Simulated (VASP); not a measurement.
# TaRu (Pm-3m) in VASP: notebook

The runs below take TaRu through relaxation of cell and atoms, with r2SCAN.

Everything below comes from runs of VASP 6.6.1. Logs are shortened: lines on timing, memory, paths and dates and some standing lists are left out, and cuts for length are marked.

## (1) The structure

The structure is cubic, space group Pm-3m (No. 221). The conventional cell has a = 3.187 Å, b = 3.187 Å, c = 3.187 Å, α = 90.00°, β = 90.00°, γ = 90.00°. Ta (site symmetry m-3m) is surrounded by 8 Ru at 2.76 Å. Around Ru (site symmetry m-3m) lie 8 Ta at 2.76 Å.

## (2) Relaxation of cell and atoms, r2SCAN

POSCAR

```
TaRu
1.0
    3.1870000000      0.0000000000      0.0000000000
    0.0000000000      3.1870000000      0.0000000000
    0.0000000000      0.0000000000      3.1870000000
Ta Ru
1 1
Direct
    0.5000000000      0.5000000000      0.5000000000
    0.0000000000      0.0000000000      0.0000000000
```

INCAR.step1

```
SYSTEM = TaRu
ALGO = Normal
EDIFF = 1E-4
ENCUT = 600
GGA = PE
ISMEAR = 1
LASPH = .True.
LCHARG = .False.
LREAL = .False.
LWAVE = .True.
NELM = 60
PREC = Accurate
SIGMA = 0.1
```

INCAR.step2

```
SYSTEM = TaRu
ALGO = Normal
EDIFF = 1E-6
EDIFFG = -0.01
ENCUT = 600
IBRION = 2
ISIF = 3
ISMEAR = 1
ISTART = 1
LASPH = .True.
LCHARG = .False.
LMIXTAU = .True.
LREAL = .False.
LWAVE = .False.
METAGGA = R2SCAN
NELM = 60
NSW = 80
PREC = Accurate
SIGMA = 0.1
```

KPOINTS

```
Automatic mesh
0
Gamma
  4 4 4
  0.5 0.5 0.5
```

Potentials or basis: VASP PAW PBE potentials, release 64 (Ta_pv, Ru_pv).

Command:

```bash
cat potpaw_PBE.64/Ta_pv/POTCAR potpaw_PBE.64/Ru_pv/POTCAR > POTCAR
cp INCAR.step1 INCAR
mpirun -np 1 vasp_std > vasp.out
cp INCAR.step2 INCAR
mpirun -np 1 vasp_std > vasp.out
```

OUTCAR:

```text
SYSTEM = TaRu
   EDIFF = 1E-6
   EDIFFG = -0.01
   ENCUT = 600
   IBRION = 2
   ISIF = 3
   ISMEAR = 1
   ISTART = 1
   LASPH = .True.
   LREAL = .False.
   METAGGA = R2SCAN
   NELM = 60
   NSW = 80
   PREC = Accurate

 ion  position               nearest neighbor table
   1  0.500  0.500  0.500-   2 2.76   2 2.76   2 2.76   2 2.76   2 2.76   2 2.76   2 2.76   2 2.76

   2  0.000  0.000  0.000-   1 2.76   1 2.76   1 2.76   1 2.76   1 2.76   1 2.76   1 2.76   1 2.76

  LATTYP: Found a simple cubic cell.
 ALAT       =     3.1870000000

  Lattice vectors:

 A1 = (   3.1870000000,   0.0000000000,   0.0000000000)
 A2 = (   0.0000000000,   3.1870000000,   0.0000000000)
 A3 = (   0.0000000000,   0.0000000000,   3.1870000000)

Analysis of symmetry for initial positions (statically):
=====================================================================
 Subroutine PRICEL returns:
 Original cell was already a primitive cell.

 Routine SETGRP: Setting up the symmetry group for a
 simple cubic supercell.

 Subroutine GETGRP returns: Found 48 space group operations
 (whereof 48 operations were pure point group operations)
 out of a pool of 48 trial point group operations.

The static configuration has the point symmetry O_h .

Analysis of symmetry for dynamics (positions and initial velocities):
=====================================================================
 Subroutine PRICEL returns:
 Original cell was already a primitive cell.

 Routine SETGRP: Setting up the symmetry group for a
 simple cubic supercell.

 Subroutine GETGRP returns: Found 48 space group operations
 (whereof 48 operations were pure point group operations)
 out of a pool of 48 trial point group operations.

The dynamic configuration has the point symmetry O_h .

 Subroutine INISYM returns: Found 48 space group operations
 (whereof 48 operations are pure point group operations),
 and found     1 'primitive' translations

----------------------------------------------------------------------------------------

                                     Primitive cell

  volume of cell :      32.3703

  direct lattice vectors                    reciprocal lattice vectors
     3.187000000  0.000000000  0.000000000     0.313774710  0.000000000  0.000000000
     0.000000000  3.187000000  0.000000000     0.000000000  0.313774710  0.000000000
     0.000000000  0.000000000  3.187000000     0.000000000  0.000000000  0.313774710

  length of vectors
     3.187000000  3.187000000  3.187000000     0.313774710  0.313774710  0.313774710

  position of ions in fractional coordinates (direct lattice)
     0.500000000  0.500000000  0.500000000
     0.000000000  0.000000000  0.000000000
[... 66 lines left out ...]
   PSTRESS=    0.0 pullay stress
   NELECT =      25.0000    total number of electrons
   NUPDOWN=      -1.0000    fix difference up-down
   EMIN   =  10.00;   EMAX   =-10.00  energy-range for DOS
   EFERMI =   0.00;   METHOD = LEGACY
   ISMEAR =     1;   SIGMA  =   0.10  broadening in eV -4-tet -1-fermi 0-gaus
   EFERMI_NEDOS =   21; number of points for ismear=-14 and -15
   IALGO  =     38    algorithm
   IMIX   =      4    mixing-type and parameters
     AMIX     =   0.40;   BMIX     =  1.00
     AMIX_MAG =   1.60;   BMIX_MAG =  1.00
  volume/ion in A,a.u.               =      16.19       109.22
  Fermi-wavevector in a.u.,A,eV,Ry     =   1.502010  2.838387 30.695199  2.256033
  Thomas-Fermi vector in A             =   2.613306
   LORBIT       =      0    0 simple, 1 ext, 2 COOP (PROOUT), +10 PAW based schemes
   METAGGA = R2SCAN    functional components
   LHFCALC =     F    Hartree Fock is set to
   AEXX    =    0.0000 exact exchange contribution
   IVDW    =     0    specifies the selected vdW correction
   LEPSILON=     F    determine dielectric tensor
   LRPA    =     F    only Hartree local field effects (RPA)
 conjugate gradient relaxation of ions
 non-spin polarized calculation
 Methfessel and Paxton  Order N= 1 SIGMA  =   0.10
  energy-cutoff  :      600.00
  volume of cell :       32.37
 maximum number of plane-waves:      1084
 NGX is ok and might be reduce to    28
   NGX = 13   NGY = 13   NGZ = 13

--------------------------------------- Ionic step        1  -------------------------------------------

 number of electron      25.0000004 magnetization

 Free energy of the ion-electron system (eV)
  ---------------------------------------------------
  ext. energy  EPLUGINS =         0.00000000
  ---------------------------------------------------
  free energy    TOTEN  =       -74.73207436 eV

  energy without entropy =      -74.72465490  energy(sigma->0) =      -74.72960121

------------------------ aborting loop because EDIFF is reached ----------------------------------------

  FORCE on cell =-STRESS in cart. coord.  units (eV):
  Direction    XX          YY          ZZ          XY          YZ          ZX
  --------------------------------------------------------------------------------------
  -------------------------------------------------------------------------------------
  Total       -1.7506477     -1.7506477     -1.7506477      0.0000000      0.0000000      0.0000000
  in kB      -86.6489182    -86.6489182    -86.6489182      0.0000000      0.0000000      0.0000000
  external PRESSURE =     -86.6489182 kB  Pullay stress =       0.0000000 kB
[... 23 lines left out ...]
--------------------------------------- Ionic step        2  -------------------------------------------

 number of electron      25.0000002 magnetization

 E-fermi :  11.3491     XC(G=0): -15.1672

 val. band max:       10.2826820698   @ k =   0.3750   0.1250   0.1250
 cond. band min:      11.3686547595   @ k =   0.3750   0.3750   0.3750
 fundamental gap:      1.0859726896
 Fermi energy:        11.3491013391

 k-point     1 :       0.1250    0.1250    0.1250
  band No.  band energies     occupation
      1     -33.8580      2.00000
      2     -33.8580      2.00000
      3     -33.8395      2.00000
      4     -25.2226      2.00000
      5     -25.1729      2.00000
      6     -25.1729      2.00000
[... 136 lines left out ...]
--------------------------------------- Ionic step        4  -------------------------------------------

 number of electron      24.9999996 magnetization

 Free energy of the ion-electron system (eV)
  ---------------------------------------------------
  ext. energy  EPLUGINS =         0.00000000
  ---------------------------------------------------
  free energy    TOTEN  =       -74.76215142 eV

  energy without entropy =      -74.75423067  energy(sigma->0) =      -74.75951117

 E-fermi :   9.9453     XC(G=0): -14.5443

 val. band max:        9.1354339216   @ k =   0.3750   0.1250   0.1250
 cond. band min:       9.9558757155   @ k =   0.3750   0.3750   0.3750
 fundamental gap:      0.8204417940
 Fermi energy:         9.9452810911

 k-point     1 :       0.1250    0.1250    0.1250
  band No.  band energies     occupation
      1     -34.9825      2.00000
      2     -34.9825      2.00000
      3     -34.9722      2.00000
      4     -26.6791      2.00000
      5     -26.6498      2.00000
      6     -26.6498      2.00000
[... 94 lines left out ...]
  FREE ENERGIE OF THE ION-ELECTRON SYSTEM (eV)
  ---------------------------------------------------
  free  energy   TOTEN  =       -74.7621514180 eV

  energy  without entropy=      -74.7542306720  energy(sigma->0) =      -74.75951117

 reached required accuracy - stopping structural energy minimisation
```

It took 60 s on 1 thread of Intel Xeon Platinum 8375C at 2.90GHz (Ice Lake), shared host; peak memory 0.17 GiB.

What came out:

```yaml
Free_energy: -74.7622 eV
Relaxed_volume: 15.65 Å³/atom
Relaxed_cell: a = 3.151 Å, b = 3.151 Å, c = 3.151 Å, α = 90.00°, β = 90.00°, γ = 90.00°
Space_group_after_relaxing_to_0.05_Å: Pm-3m (No. 221)
Energy_gained_by_relaxing: 15.0 meV/atom
Ionic_steps: 4
Pressure_after_relaxing: 0.0 GPa
Band_gap_on_the_k_mesh: none (metal or under the smearing width)
```

The path:
| step | energy change (eV) | largest force (eV/Å) | pressure (GPa) | volume (Å³) |
| --- | --- | --- | --- | --- |
| 1 | 0.0000 | 0.0000 | -8.66 | 32.37 |
| 2 | 0.2361 | 0.0000 | 32.53 | 28.44 |
| 3 | -0.0300 | 0.0000 | -0.37 | 31.34 |
| 4 | -0.0301 | 0.0000 | -0.01 | 31.30 |

Final structure:
```cif
data_structure
_symmetry_space_group_name_H-M 'P 1'
_symmetry_Int_Tables_number 1
_cell_length_a 3.1514
_cell_length_b 3.1514
_cell_length_c 3.1514
_cell_angle_alpha 90.000
_cell_angle_beta 90.000
_cell_angle_gamma 90.000
_cell_volume 31.30
loop_
_atom_site_label
_atom_site_type_symbol
_atom_site_fract_x
_atom_site_fract_y
_atom_site_fract_z
_atom_site_occupancy
Ta1 Ta 0.50000 0.50000 0.50000 1
Ru1 Ru 0.00000 0.00000 0.00000 1
```

Levels at points of the mesh, in eV from the Fermi level:
| k point | band 9 | band 10 | band 11 | band 12 | band 13 | band 14 | band 15 | band 16 |
| --- | --- | --- | --- | --- | --- | --- | --- | --- |
| (0.12, 0.12, 0.12) | -5.97 | -3.25 | -3.25 | -2.32 | 0.62 | 0.62 | 0.95 | 3.00 |

Caveat: the k mesh is coarse (spacing up to 0.49 Å⁻¹), so the values aren't converged; the PAW data sets were made with another functional, which shifts forces and pressure a little. Spin-orbit coupling is left out, which matters for the levels of Ta.

## (3) Relaxation of cell and atoms, r2SCAN, target pressure 5 GPa, at which the enthalpy is minimised

POSCAR is that of step 2.

INCAR.step1

```
SYSTEM = TaRu
PREC = Accurate
ENCUT = 600
ISMEAR = 1
SIGMA = 0.1
LREAL = .False.
LASPH = .True.
NELM = 100
GGA = PE
ALGO = Normal
EDIFF = 1E-4
LWAVE = .True.
LCHARG = .False.
```

INCAR.step2

```
SYSTEM = TaRu
PREC = Accurate
ENCUT = 600
EDIFF = 1E-6
ISMEAR = 1
SIGMA = 0.1
LREAL = .False.
LASPH = .True.
NELM = 100
ALGO = Normal
ISIF = 3
LWAVE = .False.
LCHARG = .False.
METAGGA = R2SCAN
LMIXTAU = .True.
IBRION = 2
NSW = 80
EDIFFG = -0.01
PSTRESS = 50.0
ISTART = 1
```

KPOINTS is that of step 2.

Potentials or basis: VASP PAW PBE potentials, release 64 (Ta_pv, Ru_pv).

Command:

```bash
cat potpaw_PBE.64/Ta_pv/POTCAR potpaw_PBE.64/Ru_pv/POTCAR > POTCAR
cp INCAR.step1 INCAR
mpirun -np 1 vasp_std > vasp.out
cp INCAR.step2 INCAR
mpirun -np 1 vasp_std > vasp.out
```

It took 94 s on 1 thread of Intel Xeon Platinum 8375C at 2.90GHz (Ice Lake), shared host; peak memory 0.17 GiB.

The run converged. Its results:

```yaml
Free_energy: -74.7539 eV
Relaxed_volume: 15.38 Å³/atom
Relaxed_cell: a = 3.133 Å, b = 3.133 Å, c = 3.133 Å, α = 90.00°, β = 90.00°, γ = 90.00°
Space_group_after_relaxing_to_0.05_Å: Pm-3m (No. 221)
Energy_change_on_relaxing_the_enthalpy_is_what_falls: -10.9 meV/atom
Ionic_steps: 7
Pressure_after_relaxing: 5.0 GPa
Band_gap_on_the_k_mesh: none (metal or under the smearing width)
```

Step by step:
| step | energy change (eV) | largest force (eV/Å) | pressure (GPa) | volume (Å³) |
| --- | --- | --- | --- | --- |
| 1 | 0.0000 | 0.0000 | -8.66 | 32.37 |
| 2 | 0.8943 | 0.0000 | 69.43 | 26.32 |
| 3 | -0.0246 | 0.0000 | 3.97 | 30.86 |
| 4 | -0.0222 | 0.0000 | 4.89 | 30.77 |
| 5 | -0.0212 | 0.0000 | 5.18 | 30.74 |
| 6 | -0.0233 | 0.0000 | 4.51 | 30.80 |
| 7 | -0.0218 | 0.0000 | 5.01 | 30.76 |

Final structure:
```cif
data_structure
_symmetry_space_group_name_H-M 'P 1'
_symmetry_Int_Tables_number 1
_cell_length_a 3.1331
_cell_length_b 3.1331
_cell_length_c 3.1331
_cell_angle_alpha 90.000
_cell_angle_beta 90.000
_cell_angle_gamma 90.000
_cell_volume 30.76
loop_
_atom_site_label
_atom_site_type_symbol
_atom_site_fract_x
_atom_site_fract_y
_atom_site_fract_z
_atom_site_occupancy
Ta1 Ta 0.50000 0.50000 0.50000 1
Ru1 Ru 0.00000 0.00000 0.00000 1
```

Levels at points of the mesh, in eV from the Fermi level:
```
           k point  band 10  band 11  band 12  band 13  band 14  band 15
(0.12, 0.12, 0.12)    -3.33    -3.33    -2.37     0.62     0.62     0.95
```

Caveat: the k mesh is coarse (spacing up to 0.49 Å⁻¹), so the values aren't converged; the cell is relaxed towards a set pressure, so the enthalpy falls and the energy may rise; the PAW data sets were made with another functional, which shifts forces and pressure a little.

## (4) Relaxation of cell and atoms, r2SCAN, target pressure 10 GPa, at which the enthalpy is minimised

POSCAR is that of step 3.

INCAR.step1

```
PREC = Accurate
ENCUT = 600
ISMEAR = 1
SIGMA = 0.1
LREAL = False
LASPH = True
NELM = 60
GGA = PE
ALGO = Normal
EDIFF = 1E-4
LWAVE = True
LCHARG = False
```

INCAR.step2

```
PREC = Accurate
ENCUT = 600
EDIFF = 1E-6
ISMEAR = 1
SIGMA = 0.1
LREAL = False
LASPH = True
NELM = 60
ALGO = Normal
ISIF = 3
LWAVE = False
LCHARG = False
METAGGA = R2SCAN
LMIXTAU = True
IBRION = 2
NSW = 80
EDIFFG = -0.01
PSTRESS = 100.0
ISTART = 1
```

KPOINTS is that of step 3.

Command:

```bash
cat potpaw_PBE.64/Ta_pv/POTCAR potpaw_PBE.64/Ru_pv/POTCAR > POTCAR
cp INCAR.step1 INCAR
mpirun -np 1 vasp_std > vasp.out
cp INCAR.step2 INCAR
mpirun -np 1 vasp_std > vasp.out
```

It took 78 s on 1 thread of Intel Xeon Platinum 8375C at 2.90GHz (Ice Lake), shared host; peak memory 0.17 GiB.

It converged, with:

```yaml
Free_energy: -74.7307 eV
Relaxed_volume: 15.13 Å³/atom
Relaxed_cell: a = 3.116 Å, b = 3.116 Å, c = 3.116 Å, α = 90.00°, β = 90.00°, γ = 90.00°
Space_group_after_relaxing_to_0.05_Å: Pm-3m (No. 221)
Energy_change_on_relaxing_the_enthalpy_is_what_falls: +0.7 meV/atom
Ionic_steps: 5
Pressure_after_relaxing: 10.0 GPa
Band_gap_on_the_k_mesh: none (metal or under the smearing width)
```

Step by step:
```
step  energy change (eV)  largest force (eV/Å)  pressure (GPa)  volume (Å³)
   1              0.0000                0.0000           -8.66        32.37
   2              2.0617                0.0000          119.91        24.32
   3             -0.0094                0.0000            8.05        30.45
   4             -0.0015                0.0000            9.51        30.31
   5              0.0014                0.0000           10.04        30.26
```

Final structure:
```xyz
2
Lattice="3.1161 0.0000 0.0000 0.0000 3.1161 0.0000 0.0000 0.0000 3.1161" Properties=species:S:1:pos:R:3 pbc="T T T"
Ta    1.5581    1.5581    1.5581
Ru    0.0000    0.0000    0.0000
```

Levels at points of the mesh, in eV from the Fermi level:
| k point | band 8 | band 9 | band 10 | band 11 | band 12 | band 13 | band 14 | band 15 | band 16 |
| --- | --- | --- | --- | --- | --- | --- | --- | --- | --- |
| (0.12, 0.12, 0.12) | -6.26 | -6.26 | -3.40 | -3.40 | -2.41 | 0.62 | 0.62 | 0.96 | 3.11 |

Caveat: the k mesh is coarse (spacing up to 0.49 Å⁻¹), so the values aren't converged; the cell is relaxed towards a set pressure, so the enthalpy falls and the energy may rise; the PAW data sets were made with another functional, which shifts forces and pressure a little. The run has no spin-orbit coupling, so splittings on Ta are missing.

## (5) Relaxation of cell and atoms, r2SCAN, target pressure 20 GPa, at which the enthalpy is minimised

POSCAR is that of step 4.

INCAR.step1

```
PREC     = Accurate       # precision mode
ENCUT    = 600            # plane-wave cutoff, eV
ISMEAR   = 1              # smearing method
SIGMA    = 0.1            # smearing width, eV
LREAL    = False          # projectors in reciprocal space
LASPH    = True           # aspherical terms in the spheres
NELM     = 100            # most SCF steps
GGA      = PE             # functional
ALGO     = Normal         # electronic algorithm
EDIFF    = 1E-4           # SCF threshold, eV
LWAVE    = True           # write WAVECAR
LCHARG   = False          # write CHGCAR
```

INCAR.step2

```
PREC     = Accurate       # precision mode
ENCUT    = 600            # plane-wave cutoff, eV
EDIFF    = 1E-6           # SCF threshold, eV
ISMEAR   = 1              # smearing method
SIGMA    = 0.1            # smearing width, eV
LREAL    = False          # projectors in reciprocal space
LASPH    = True           # aspherical terms in the spheres
NELM     = 100            # most SCF steps
ALGO     = Normal         # electronic algorithm
ISIF     = 3              # what is computed and relaxed
LWAVE    = False          # write WAVECAR
LCHARG   = False          # write CHGCAR
METAGGA  = R2SCAN         # meta-GGA
LMIXTAU  = True         
IBRION   = 2              # ionic algorithm
NSW      = 80             # ionic steps
EDIFFG   = -0.01          # ionic threshold
PSTRESS  = 200.0        
ISTART   = 1
```

KPOINTS is that of step 4.

Command:

```bash
cat potpaw_PBE.64/Ta_pv/POTCAR potpaw_PBE.64/Ru_pv/POTCAR > POTCAR
cp INCAR.step1 INCAR
mpirun -np 1 vasp_std > vasp.out
cp INCAR.step2 INCAR
mpirun -np 1 vasp_std > vasp.out
```

It took 80 s on 1 thread of Intel Xeon Platinum 8375C at 2.90GHz (Ice Lake), shared host; peak memory 0.17 GiB.

It converged, with:

```yaml
Free_energy: -74.6490 eV
Relaxed_volume: 14.69 Å³/atom
Relaxed_cell: a = 3.086 Å, b = 3.086 Å, c = 3.086 Å, α = 90.00°, β = 90.00°, γ = 90.00°
Space_group_after_relaxing_to_0.05_Å: Pm-3m (No. 221)
Energy_change_on_relaxing_the_enthalpy_is_what_falls: +41.5 meV/atom
Ionic_steps: 5
Pressure_after_relaxing: 20.0 GPa
Band_gap_on_the_k_mesh: none (metal or under the smearing width)
```

The path:
| step | energy change (eV) | largest force (eV/Å) | pressure (GPa) | volume (Å³) |
| --- | --- | --- | --- | --- |
| 1 | 0.0000 | 0.0000 | -8.66 | 32.37 |
| 2 | 6.4732 | 0.0000 | 279.14 | 20.61 |
| 3 | 0.0332 | 0.0000 | 14.52 | 29.84 |
| 4 | 0.0646 | 0.0000 | 18.12 | 29.53 |
| 5 | 0.0830 | 0.0000 | 20.01 | 29.38 |

Final structure:
```yaml
crystal:
  lattice:
    - [3.08564, 0.00000, 0.00000]
    - [0.00000, 3.08564, 0.00000]
    - [0.00000, 0.00000, 3.08564]
  atoms:
    - { symbol: Ta, position: [0.50000, 0.50000, 0.50000] }
    - { symbol: Ru, position: [0.00000, 0.00000, 0.00000] }
```

Levels at points of the mesh, in eV from the Fermi level:
| k point | band 10 | band 11 | band 12 | band 13 | band 14 | band 15 |
| --- | --- | --- | --- | --- | --- | --- |
| (0.12, 0.12, 0.12) | -3.54 | -3.54 | -2.50 | 0.61 | 0.61 | 0.96 |

Caveat: the k mesh is coarse (spacing up to 0.49 Å⁻¹), so the values aren't converged; the cell is relaxed towards a set pressure, so the enthalpy falls and the energy may rise; the PAW data sets were made with another functional, which shifts forces and pressure a little. The run has no spin-orbit coupling, so splittings on Ta are missing.

## (6) Overview

| cell | target pressure | gap on the mesh (eV) | pressure (GPa) |
| --- | --- | --- | --- |
| relaxed | - | none | 0.0 |
| relaxed to 5 GPa | 5 GPa | none | 5.0 |
| relaxed to 10 GPa | 10 GPa | none | 10.0 |
| relaxed to 20 GPa | 20 GPa | none | 20.0 |

Alike in all rows: task relaxation of cell and atoms; level r2SCAN; potentials or basis VASP PAW PBE potentials, release 64 (Ta_pv, Ru_pv); no spin polarisation; k mesh 4 × 4 × 4, shifted; cutoff (eV) 600; smearing methfessel-paxton 0.1 eV; the mesh is coarse, so values aren't converged.

Caveats: all runs use coarse meshes; the PAW data sets were made with another functional, which shifts forces and pressure a little; the cell is relaxed towards a set pressure, so the enthalpy falls and the energy may rise (some runs).

Absolute energies hang on the potentials; compare differences alone.
